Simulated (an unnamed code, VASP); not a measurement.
## Cross-check of CePd3 between VASP and the unnamed code

One calculation is typed for both programs; each brings its own data sets and cutoff. How far apart do they land? The cell comes out of the VASP series on this material, whose earlier steps may have relaxed, scaled or displaced it; both programs get it as it stands.

Program: the unnamed code. Level of theory: plane waves, with VASP 6.6.1 beside it; relaxation of cell and atoms at LDA, DFT+U. Results are calculated unless marked as measured.

In doubt: a part-filled 4f shell, where there is one, can sit in one of many states, so energies may not be the lowest and differences between runs may mislead; derivatives with an open 4f shell can jump between states, which bears on forces and vibrations.

## (1) The structure

Symmetry: Pm-3m, No. 221, cubic system. The conventional cell has a = 4.076 Å, b = 4.076 Å, c = 4.076 Å, α = 90.00°, β = 90.00°, γ = 90.00°. Ce has 12 Pd at 2.88 Å nearest. Nearest to Pd lie 8 Pd at 2.88 Å and 4 Ce at 2.88 Å. Farther neighbours are not listed.

As a file:

```xyz
4
Lattice="4.0759 0.0000 0.0000 0.0000 4.0759 0.0000 0.0000 0.0000 4.0759" Properties=species:S:1:pos:R:3 pbc="T T T"
Ce    0.0000    0.0000    0.0000
Pd    2.0379    2.0379    0.0000
Pd    0.0000    2.0379    2.0379
Pd    2.0379    0.0000    2.0379
```

## (2) VASP: relaxation of cell and atoms, LDA, DFT+U

The relaxed volume is the usual yardstick between codes: its relative difference is about their pressure difference at one cell divided by the bulk modulus.

Lines of VASP's logs that name or quote its potential files are left out.

Contents of INCAR:

```
SYSTEM = CePd3
PREC = Accurate
ENCUT = 450
EDIFF = 1E-06
NELM = 150
ISMEAR = 1
SIGMA = 0.15
LREAL = .FALSE.
ALGO = Normal
GGA = CA
NBANDS = 29
ISPIN = 2
MAGMOM = 1 0 0 0
LDAU = .TRUE.
LDAUTYPE = 2
LDAUL = 3 -1
LDAUU = 6 0
LDAUJ = 0 0
LDAUPRINT = 1
LASPH = .TRUE.
LMAXMIX = 6
AMIX = 0.2
BMIX = 1E-04
AMIX_MAG = 0.8
BMIX_MAG = 1E-04
LORBIT = 11
LWAVE = .FALSE.
LCHARG = .FALSE.
KPAR = 4
IBRION = 2
NSW = 50
ISIF = 3
EDIFFG = -0.004
```

Contents of POSCAR:

```
CePd3
1.0
    4.0758673061      0.0000000000      0.0000000000
    0.0000000000      4.0758673061      0.0000000000
    0.0000000000      0.0000000000      4.0758673061
Ce Pd
1 3
Direct
    0.0000000000      0.0000000000      0.0000000000
    0.5000000000      0.5000000000      0.0000000000
    0.0000000000      0.5000000000      0.5000000000
    0.5000000000      0.0000000000      0.5000000000
```

Contents of KPOINTS:

```
Automatic mesh
0
Gamma
8 8 8
0 0 0
```

The projector-augmented-wave data sets are Ce and Pd (LDA family, release 64).

On the command line:

```
$ mpirun -np 4 vasp_std
```

Numbers of over 12 decimals in the logs are rounded to 6 here.

The program printed:

```text
[banner, memory and clock lines left out]
running    4 mpi-ranks, on    1 nodes
 distrk:  each k-point on    1 cores,    4 groups
 distr:  one band on    1 cores,    1 groups

 POSCAR found type information on POSCAR CePd
 POSCAR found :  2 types and       4 ions
 LDA part: xc-table for (Slater(with rela. corr.)+CA(PZ))
 , standard interpolation
 POSCAR, INCAR and KPOINTS ok, starting setup
 FFT: planning ... GRIDC
 FFT: planning ... GRID_SOFT
 FFT: planning ... GRID
 WAVECAR not read
 entering main loop
       N       E                     dE             d eps       ncg     rms          rms(c)
DAV:   1     0.330583208662E+03    0.33058E+03   -0.17354E+04  4060   0.149E+03
DAV:   2     0.123233183654E+02   -0.31826E+03   -0.28164E+03  4740   0.316E+02
DAV:   3    -0.284840305684E+02   -0.40807E+02   -0.38939E+02  5302   0.106E+02
DAV:   4    -0.295544473925E+02   -0.10704E+01   -0.10609E+01  6136   0.201E+01
DAV:   5    -0.296161044468E+02   -0.61657E-01   -0.61576E-01  6502   0.371E+00    0.593E+02
DAV:   6    -0.276733841397E+02    0.19427E+01   -0.27705E+00  5550   0.118E+01    0.368E+02
DAV:   7    -0.275310727871E+02    0.14231E+00   -0.98351E+00  5933   0.183E+01    0.325E+01
DAV:   8    -0.274443329221E+02    0.86740E-01   -0.45310E+00  6415   0.247E+01    0.904E+01
DAV:   9    -0.271346785805E+02    0.30965E+00   -0.96380E-01  6694   0.555E+00    0.574E+01
DAV:  10    -0.270807502678E+02    0.53928E-01   -0.20462E-01  6567   0.275E+00    0.373E+01
DAV:  11    -0.270727867850E+02    0.79635E-02   -0.41250E-02  6948   0.118E+00    0.156E+01
DAV:  12    -0.270678904136E+02    0.48964E-02   -0.10623E-01  5500   0.244E+00    0.866E+00
DAV:  13    -0.270671492188E+02    0.74119E-03   -0.94834E-03  6334   0.725E-01    0.384E+00
DAV:  14    -0.270687808951E+02   -0.16317E-02   -0.19231E-03  6023   0.308E-01    0.154E+00
[...]
DAV:  18    -0.270728811581E+02   -0.10497E-03   -0.24834E-04  6002   0.136E-01    0.984E-01
DAV:  19    -0.270728633242E+02    0.17834E-04   -0.55022E-05  7036   0.470E-02    0.790E-01
DAV:  20    -0.270728968058E+02   -0.33482E-04   -0.11531E-05  5104   0.241E-02    0.105E+00
DAV:  21    -0.270728946709E+02    0.21349E-05   -0.77227E-06  5441   0.269E-02    0.137E+00
DAV:  22    -0.270728977473E+02   -0.30764E-05   -0.54483E-06  5611   0.185E-02    0.166E+00
DAV:  23    -0.270729025028E+02   -0.47554E-05   -0.26916E-05  6644   0.395E-02    0.121E+00
DAV:  24    -0.270729037348E+02   -0.12320E-05   -0.76397E-06  5336   0.213E-02    0.722E-01
DAV:  25    -0.270729042751E+02   -0.54029E-06   -0.61600E-06  5369   0.199E-02
   1 F= -.27072904E+02 E0= -.27073421E+02  d E =-.270729E+02  mag=    -0.2074
 curvature:   0.00 expect dE= 0.000E+00 dE for cont linesearch  0.000E+00
 trial: gam= 0.00000 g(F)=  0.000E+00 g(S)=  0.706E-04 ort = 0.000E+00 (trialstep = 0.100E+01)
 search vector abs. value=  0.706E-04
 bond charge predicted
       N       E                     dE             d eps       ncg     rms          rms(c)
DAV:   1    -0.270742090965E+02   -0.13054E-02   -0.26668E-02  4633   0.119E+00    0.481E+00
DAV:   2    -0.270732176351E+02    0.99146E-03   -0.24700E-03  5692   0.333E-01    0.298E+00
DAV:   3    -0.270729518163E+02    0.26582E-03   -0.31639E-03  5397   0.388E-01    0.165E+00
DAV:   4    -0.270728973305E+02    0.54486E-04   -0.44592E-04  6006   0.163E-01    0.207E-01
DAV:   5    -0.270728938269E+02    0.35036E-05   -0.14894E-05  6436   0.272E-02    0.760E-02
DAV:   6    -0.270728909968E+02    0.28301E-05   -0.13270E-05  6353   0.177E-02    0.116E-01
DAV:   7    -0.270728918381E+02   -0.84122E-06   -0.37927E-06  6146   0.642E-03
   2 F= -.27072892E+02 E0= -.27073416E+02  d E =0.124370E-04  mag=    -0.2076
 trial-energy change:    0.000012  1 .order    0.000042   -0.000071    0.000154
 step:   0.5094(harm=  0.3148)  dis= 0.00000  next Energy=   -27.072926 (dE=-0.218E-04)
 bond charge predicted
       N       E                     dE             d eps       ncg     rms          rms(c)
DAV:   1    -0.270732454591E+02   -0.35446E-03   -0.62502E-03  4590   0.576E-01    0.231E+00
DAV:   2    -0.270730020481E+02    0.24341E-03   -0.63233E-04  5648   0.166E-01    0.150E+00
DAV:   3    -0.270729467801E+02    0.55268E-04   -0.88732E-04  5517   0.211E-01    0.107E+00
DAV:   4    -0.270729235896E+02    0.23190E-04   -0.15118E-04  6132   0.976E-02    0.707E-02
DAV:   5    -0.270729226078E+02    0.98181E-06   -0.38030E-06  4832   0.130E-02
   3 F= -.27072923E+02 E0= -.27073444E+02  d E =-.183328E-04  mag=    -0.2075
 curvature:  -0.14 expect dE=-0.260E-06 dE for cont linesearch -0.260E-06
 trial: gam= 0.00000 g(F)=  0.507E-63 g(S)=  0.179E-05 ort =-0.113E-04 (trialstep = 0.902E+00)
 search vector abs. value=  0.179E-05
 reached required accuracy - stopping structural energy minimisation
```

From OUTCAR (step 2):

```text
ion  position               nearest neighbor table
   1  0.000  0.000  0.000-   2 2.88   3 2.88   4 2.88   3 2.88   4 2.88   2 2.88   3 2.88   3 2.88
                             2 2.88   4 2.88   4 2.88   2 2.88
   2  0.500  0.500  0.000-   1 2.88   3 2.88   4 2.88   3 2.88   4 2.88   1 2.88   4 2.88   4 2.88
                             1 2.88   3 2.88   3 2.88   1 2.88
   3  0.000  0.500  0.500-   1 2.88   2 2.88   4 2.88   1 2.88   2 2.88   1 2.88   4 2.88   1 2.88
                             2 2.88   4 2.88   2 2.88   4 2.88
   4  0.500  0.000  0.500-   1 2.88   2 2.88   3 2.88   1 2.88   2 2.88   2 2.88   3 2.88   2 2.88
                             1 2.88   3 2.88   1 2.88   3 2.88

  LATTYP: Found a simple cubic cell.
 ALAT       =     4.0758673061

 Subroutine GETGRP returns: Found 48 space group operations
 (whereof 48 operations were pure point group operations)

The static configuration has the point symmetry O_h .

 Found     35 irreducible k-points:

   k-points           NKPTS =     35   k-points in BZ     NKDIM =     35   number of bands    NBANDS=     29

   dimension x,y,z NGX =    28 NGY =   28 NGZ =   28
   dimension x,y,z NGXF=    56 NGYF=   56 NGZF=   56

   ENCUT  =  450.0 eV  33.07 Ry    5.75 a.u.   7.05  7.05  7.05*2*pi/ulx,y,z

   NELECT =      42.0000    total number of electrons

 k-points in reciprocal lattice and weights: Automatic mesh
   0.00000000  0.00000000  0.00000000       0.002
   0.12500000  0.00000000  0.00000000       0.012
   0.25000000  0.00000000  0.00000000       0.012
   0.37500000  0.00000000  0.00000000       0.012
   0.50000000  0.00000000  0.00000000       0.006
   0.12500000  0.12500000  0.00000000       0.023
   0.25000000  0.12500000  0.00000000       0.047
   0.37500000  0.12500000  0.00000000       0.047
   0.50000000  0.12500000  0.00000000       0.023
[...]
0.50000000  0.50000000  0.37500000       0.012
   0.50000000  0.50000000  0.50000000       0.002

atom =   1  type =  1  l = 3

 onsite density matrix

spin component  1

  0.0342 -0.0000  0.0005  0.0000  0.0000  0.0000  0.0000
 -0.0000  0.0269 -0.0000  0.0000 -0.0000  0.0000  0.0000
  0.0005 -0.0000  0.0340  0.0000  0.0000  0.0000 -0.0000
  0.0000  0.0000  0.0000  0.0346  0.0000 -0.0000 -0.0000
  0.0000 -0.0000  0.0000  0.0000  0.0340 -0.0000 -0.0005
  0.0000  0.0000  0.0000 -0.0000 -0.0000  0.0336 -0.0000
  0.0000  0.0000 -0.0000 -0.0000 -0.0005 -0.0000  0.0342

spin component  2

  0.0660 -0.0000 -0.0363  0.0000  0.0000  0.0000  0.0000
 -0.0000  0.0284 -0.0000  0.0000 -0.0000  0.0000  0.0000
 -0.0363 -0.0000  0.0847  0.0000  0.0000  0.0000 -0.0000
  0.0000  0.0000  0.0000  0.0379  0.0000 -0.0000 -0.0000
  0.0000 -0.0000  0.0000  0.0000  0.0847 -0.0000  0.0363
  0.0000  0.0000  0.0000 -0.0000 -0.0000  0.1128 -0.0000
  0.0000  0.0000 -0.0000 -0.0000  0.0363 -0.0000  0.0660

 occupancies and eigenvectors

  o =  0.0269  v = -0.0000 -1.0000 -0.0000  0.0000 -0.0000  0.0000  0.0000  0.0000  0.0000  0.0000  0.0000  0.0000  0.0000  0.0000      0.0000  0.0000  0.0000  0.0000  0.0000  0.0000  0.0000  0.0000  0.0000  0.0000  0.0000  0.0000  0.0000  0.0000
  o =  0.0284  v =  0.0000  0.0000  0.0000  0.0000  0.0000  0.0000  0.0000  0.0000  1.0000  0.0000 -0.0000  0.0000 -0.0000 -0.0000      0.0000  0.0000  0.0000  0.0000  0.0000  0.0000  0.0000  0.0000  0.0000  0.0000  0.0000  0.0000  0.0000  0.0000
  o =  0.0336  v =  0.0028  0.0000 -0.0036  0.0000  0.0060  1.0000  0.0047  0.0000  0.0000  0.0000  0.0000  0.0000  0.0000  0.0000      0.0000  0.0000  0.0000  0.0000  0.0000  0.0000  0.0000  0.0000  0.0000  0.0000  0.0000  0.0000  0.0000  0.0000
[...]
o =  0.0346  v =  0.0121  0.0000  0.0093  0.9998  0.0057 -0.0000 -0.0073  0.0000  0.0000  0.0000  0.0000  0.0000  0.0000  0.0000      0.0000  0.0000  0.0000  0.0000  0.0000  0.0000  0.0000  0.0000  0.0000  0.0000  0.0000  0.0000  0.0000  0.0000
  o =  0.0379  v =  0.0000  0.0000  0.0000  0.0000  0.0000  0.0000  0.0000  0.5872 -0.0000  0.4548 -0.0028 -0.4100 -0.0000  0.5294      0.0000  0.0000  0.0000  0.0000  0.0000  0.0000  0.0000  0.0000  0.0000  0.0000  0.0000  0.0000  0.0000  0.0000
  o =  0.0379  v =  0.0000  0.0000  0.0000  0.0000  0.0000  0.0000  0.0000 -0.5293  0.0000 -0.4100  0.0071 -0.4548  0.0000  0.5872      0.0000  0.0000  0.0000  0.0000  0.0000  0.0000  0.0000  0.0000  0.0000  0.0000  0.0000  0.0000  0.0000  0.0000
  o =  0.0379  v =  0.0000  0.0000  0.0000  0.0000  0.0000  0.0000  0.0000  0.0054  0.0000  0.0042  1.0000  0.0021  0.0000 -0.0027      0.0000  0.0000  0.0000  0.0000  0.0000  0.0000  0.0000  0.0000  0.0000  0.0000  0.0000  0.0000  0.0000  0.0000
  o =  0.1128  v =  0.0000  0.0000  0.0000  0.0000  0.0000  0.0000  0.0000  0.0064  0.0000 -0.0083 -0.0000  0.0126  0.9998  0.0098      0.0000  0.0000  0.0000  0.0000  0.0000  0.0000  0.0000  0.0000  0.0000  0.0000  0.0000  0.0000  0.0000  0.0000
  o =  0.1128  v =  0.0000  0.0000  0.0000  0.0000  0.0000  0.0000  0.0000 -0.4204 -0.0000  0.5428 -0.0000  0.5748 -0.0044  0.4452      0.0000  0.0000  0.0000  0.0000  0.0000  0.0000  0.0000  0.0000  0.0000  0.0000  0.0000  0.0000  0.0000  0.0000
  o =  0.1128  v =  0.0000  0.0000  0.0000  0.0000  0.0000  0.0000  0.0000  0.4452 -0.0000 -0.5748  0.0000  0.5426 -0.0186  0.4203      0.0000  0.0000  0.0000  0.0000  0.0000  0.0000  0.0000  0.0000  0.0000  0.0000  0.0000  0.0000  0.0000  0.0000

 average (electrostatic) potential at core
       1 -74.4021       2 -70.6144       3 -70.6144       4 -70.6144

 E-fermi :  10.7649

 spin component 1
 k-point     1 :       0.0000    0.0000    0.0000
  band No.  band energies     occupation
    ...
     16       8.6448      1.00000
     17       9.1277      1.00000
     18       9.6416      1.00000
     19       9.6416      1.00000
     20       9.6416      1.00000
     21      11.2701     -0.00001
     22      11.2701     -0.00001
     23      11.2701     -0.00001
     24      11.3446     -0.00000
     25      11.3446     -0.00000
    ...

 k-point     2 :       0.1250    0.0000    0.0000
  band No.  band energies     occupation
    ...
     16       8.6417      1.00000
     17       9.0185      1.00000
     18       9.3364      1.00000
     19       9.3364      1.00000
     20       9.6419      1.00000
     21      11.1673     -0.00049
     22      11.3200     -0.00000
     23      11.3200     -0.00000
     24      11.3659     -0.00000
     25      11.3699     -0.00000
    ...

 k-point     3 :       0.2500    0.0000    0.0000
  band No.  band energies     occupation
    ...
     17       8.6452      1.00000
     18       8.6452      1.00000
     19       8.7911      1.00000
     20       9.6427      1.00000
     21      10.5185      1.02110
     22      11.3635     -0.00000
     23      11.3635     -0.00000
     24      11.4306     -0.00000
     25      11.4516     -0.00000
     26      11.4516     -0.00000
    ...

 k-point     4 :       0.3750    0.0000    0.0000
  band No.  band energies     occupation
    ...
     17       8.1308      1.00000
     18       8.1486      1.00000
     19       8.7467      1.00000
     20       9.3426      1.00000
     21       9.6435      1.00000
     22      11.4411     -0.00000
     23      11.4411     -0.00000
     24      11.5066     -0.00000
     25      11.5066     -0.00000
     26      11.5289     -0.00000
    ...

 k-point     5 :       0.5000    0.0000    0.0000
  band No.  band energies     occupation
    ...
     17       7.9322      1.00000
     18       8.3394      1.00000
     19       8.5267      1.00000
     20       8.7475      1.00000
     21       9.6438      1.00000
     22      11.5232     -0.00000
     23      11.5232     -0.00000
     24      11.5908     -0.00000
     25      11.6149     -0.00000
     26      11.6323     -0.00000
    ...

 k-point     6 :       0.1250    0.1250    0.0000
  band No.  band energies     occupation
    ...
     16       8.5953      1.00000
     17       8.8393      1.00000
     18       9.1263      1.00000
     19       9.1734      1.00000
     20       9.5127      1.00000
     21      11.1170     -0.00223
     22      11.3459     -0.00000
     23      11.3683     -0.00000
     24      11.3783     -0.00000
     25      11.3792     -0.00000
    ...

  Total        0.0070428      0.0070428      0.0070428      0.0000000      0.0000000     -0.0000000
  in kB        0.1667831      0.1667831      0.1667831      0.0000000      0.0000000     -0.0000000
  external PRESSURE =       0.1667831 kB  Pullay stress =       0.0000000 kB

  energy-cutoff  :      450.00
  volume of cell :       67.66
      direct lattice vectors                 reciprocal lattice vectors
     4.074760859  0.000000000  0.000000000     0.245413175  0.000000000 -0.000000000
    -0.000000000  4.074760859 -0.000000000     0.000000000  0.245413175 -0.000000000
     0.000000000  0.000000000  4.074760859    -0.000000000  0.000000000  0.245413175

 POSITION                                       TOTAL-FORCE (eV/Angst)
 -----------------------------------------------------------------------------------
      0.00000      0.00000      0.00000         0.000000     -0.000000      0.000000
      2.03738      2.03738     -0.00000         0.000000     -0.000000      0.000000
      0.00000      2.03738      2.03738        -0.000000     -0.000000      0.000000
      2.03738      0.00000      2.03738         0.000000      0.000000      0.000000
 -----------------------------------------------------------------------------------
    total drift:                                0.000000      0.000000      0.000000

  FREE ENERGIE OF THE ION-ELECTRON SYSTEM (eV)
  ---------------------------------------------------
  free  energy   TOTEN  =       -27.0729226078 eV

  energy  without entropy=      -27.0744861893  energy(sigma->0) =      -27.07344380

 reached required accuracy - stopping structural energy minimisation

 total charge
# of ion       s       p       d       f       tot
--------------------------------------------------
    1        2.091   5.694   1.222   0.704   9.712
    2        0.532   0.461   8.549   0.000   9.542
    3        0.532   0.461   8.549   0.000   9.542
    4        0.532   0.461   8.549   0.000   9.542
--------------------------------------------------
tot          3.688   7.078  26.868   0.704  38.339

 magnetization (x)
# of ion       s       p       d       f       tot
--------------------------------------------------
    1       -0.000   0.001  -0.006  -0.249  -0.254
    2        0.000  -0.001   0.018   0.000   0.018
    3        0.000  -0.001   0.018   0.000   0.018
    4        0.000  -0.001   0.018   0.000   0.018
--------------------------------------------------
tot          0.001  -0.001   0.049  -0.249  -0.200

[... 6 further parts left out ...]
```

DFT+U on an f shell has many metastable occupations, and no search among them was made.

[end of part 1 of 2]

[Lines on the potential files, build, host, timing and source positions are cut from VASP's logs without a mark.]

[Logs are printed without paths, hosts, clocks, repeated set-up lines and the standing remarks that a program may print on its own settings, such as how far it seeks lower states.]

[Hosts, paths, dates, database ids (printed as entryN), source tags and the programs' standing remarks are cut or masked in the printed files.]
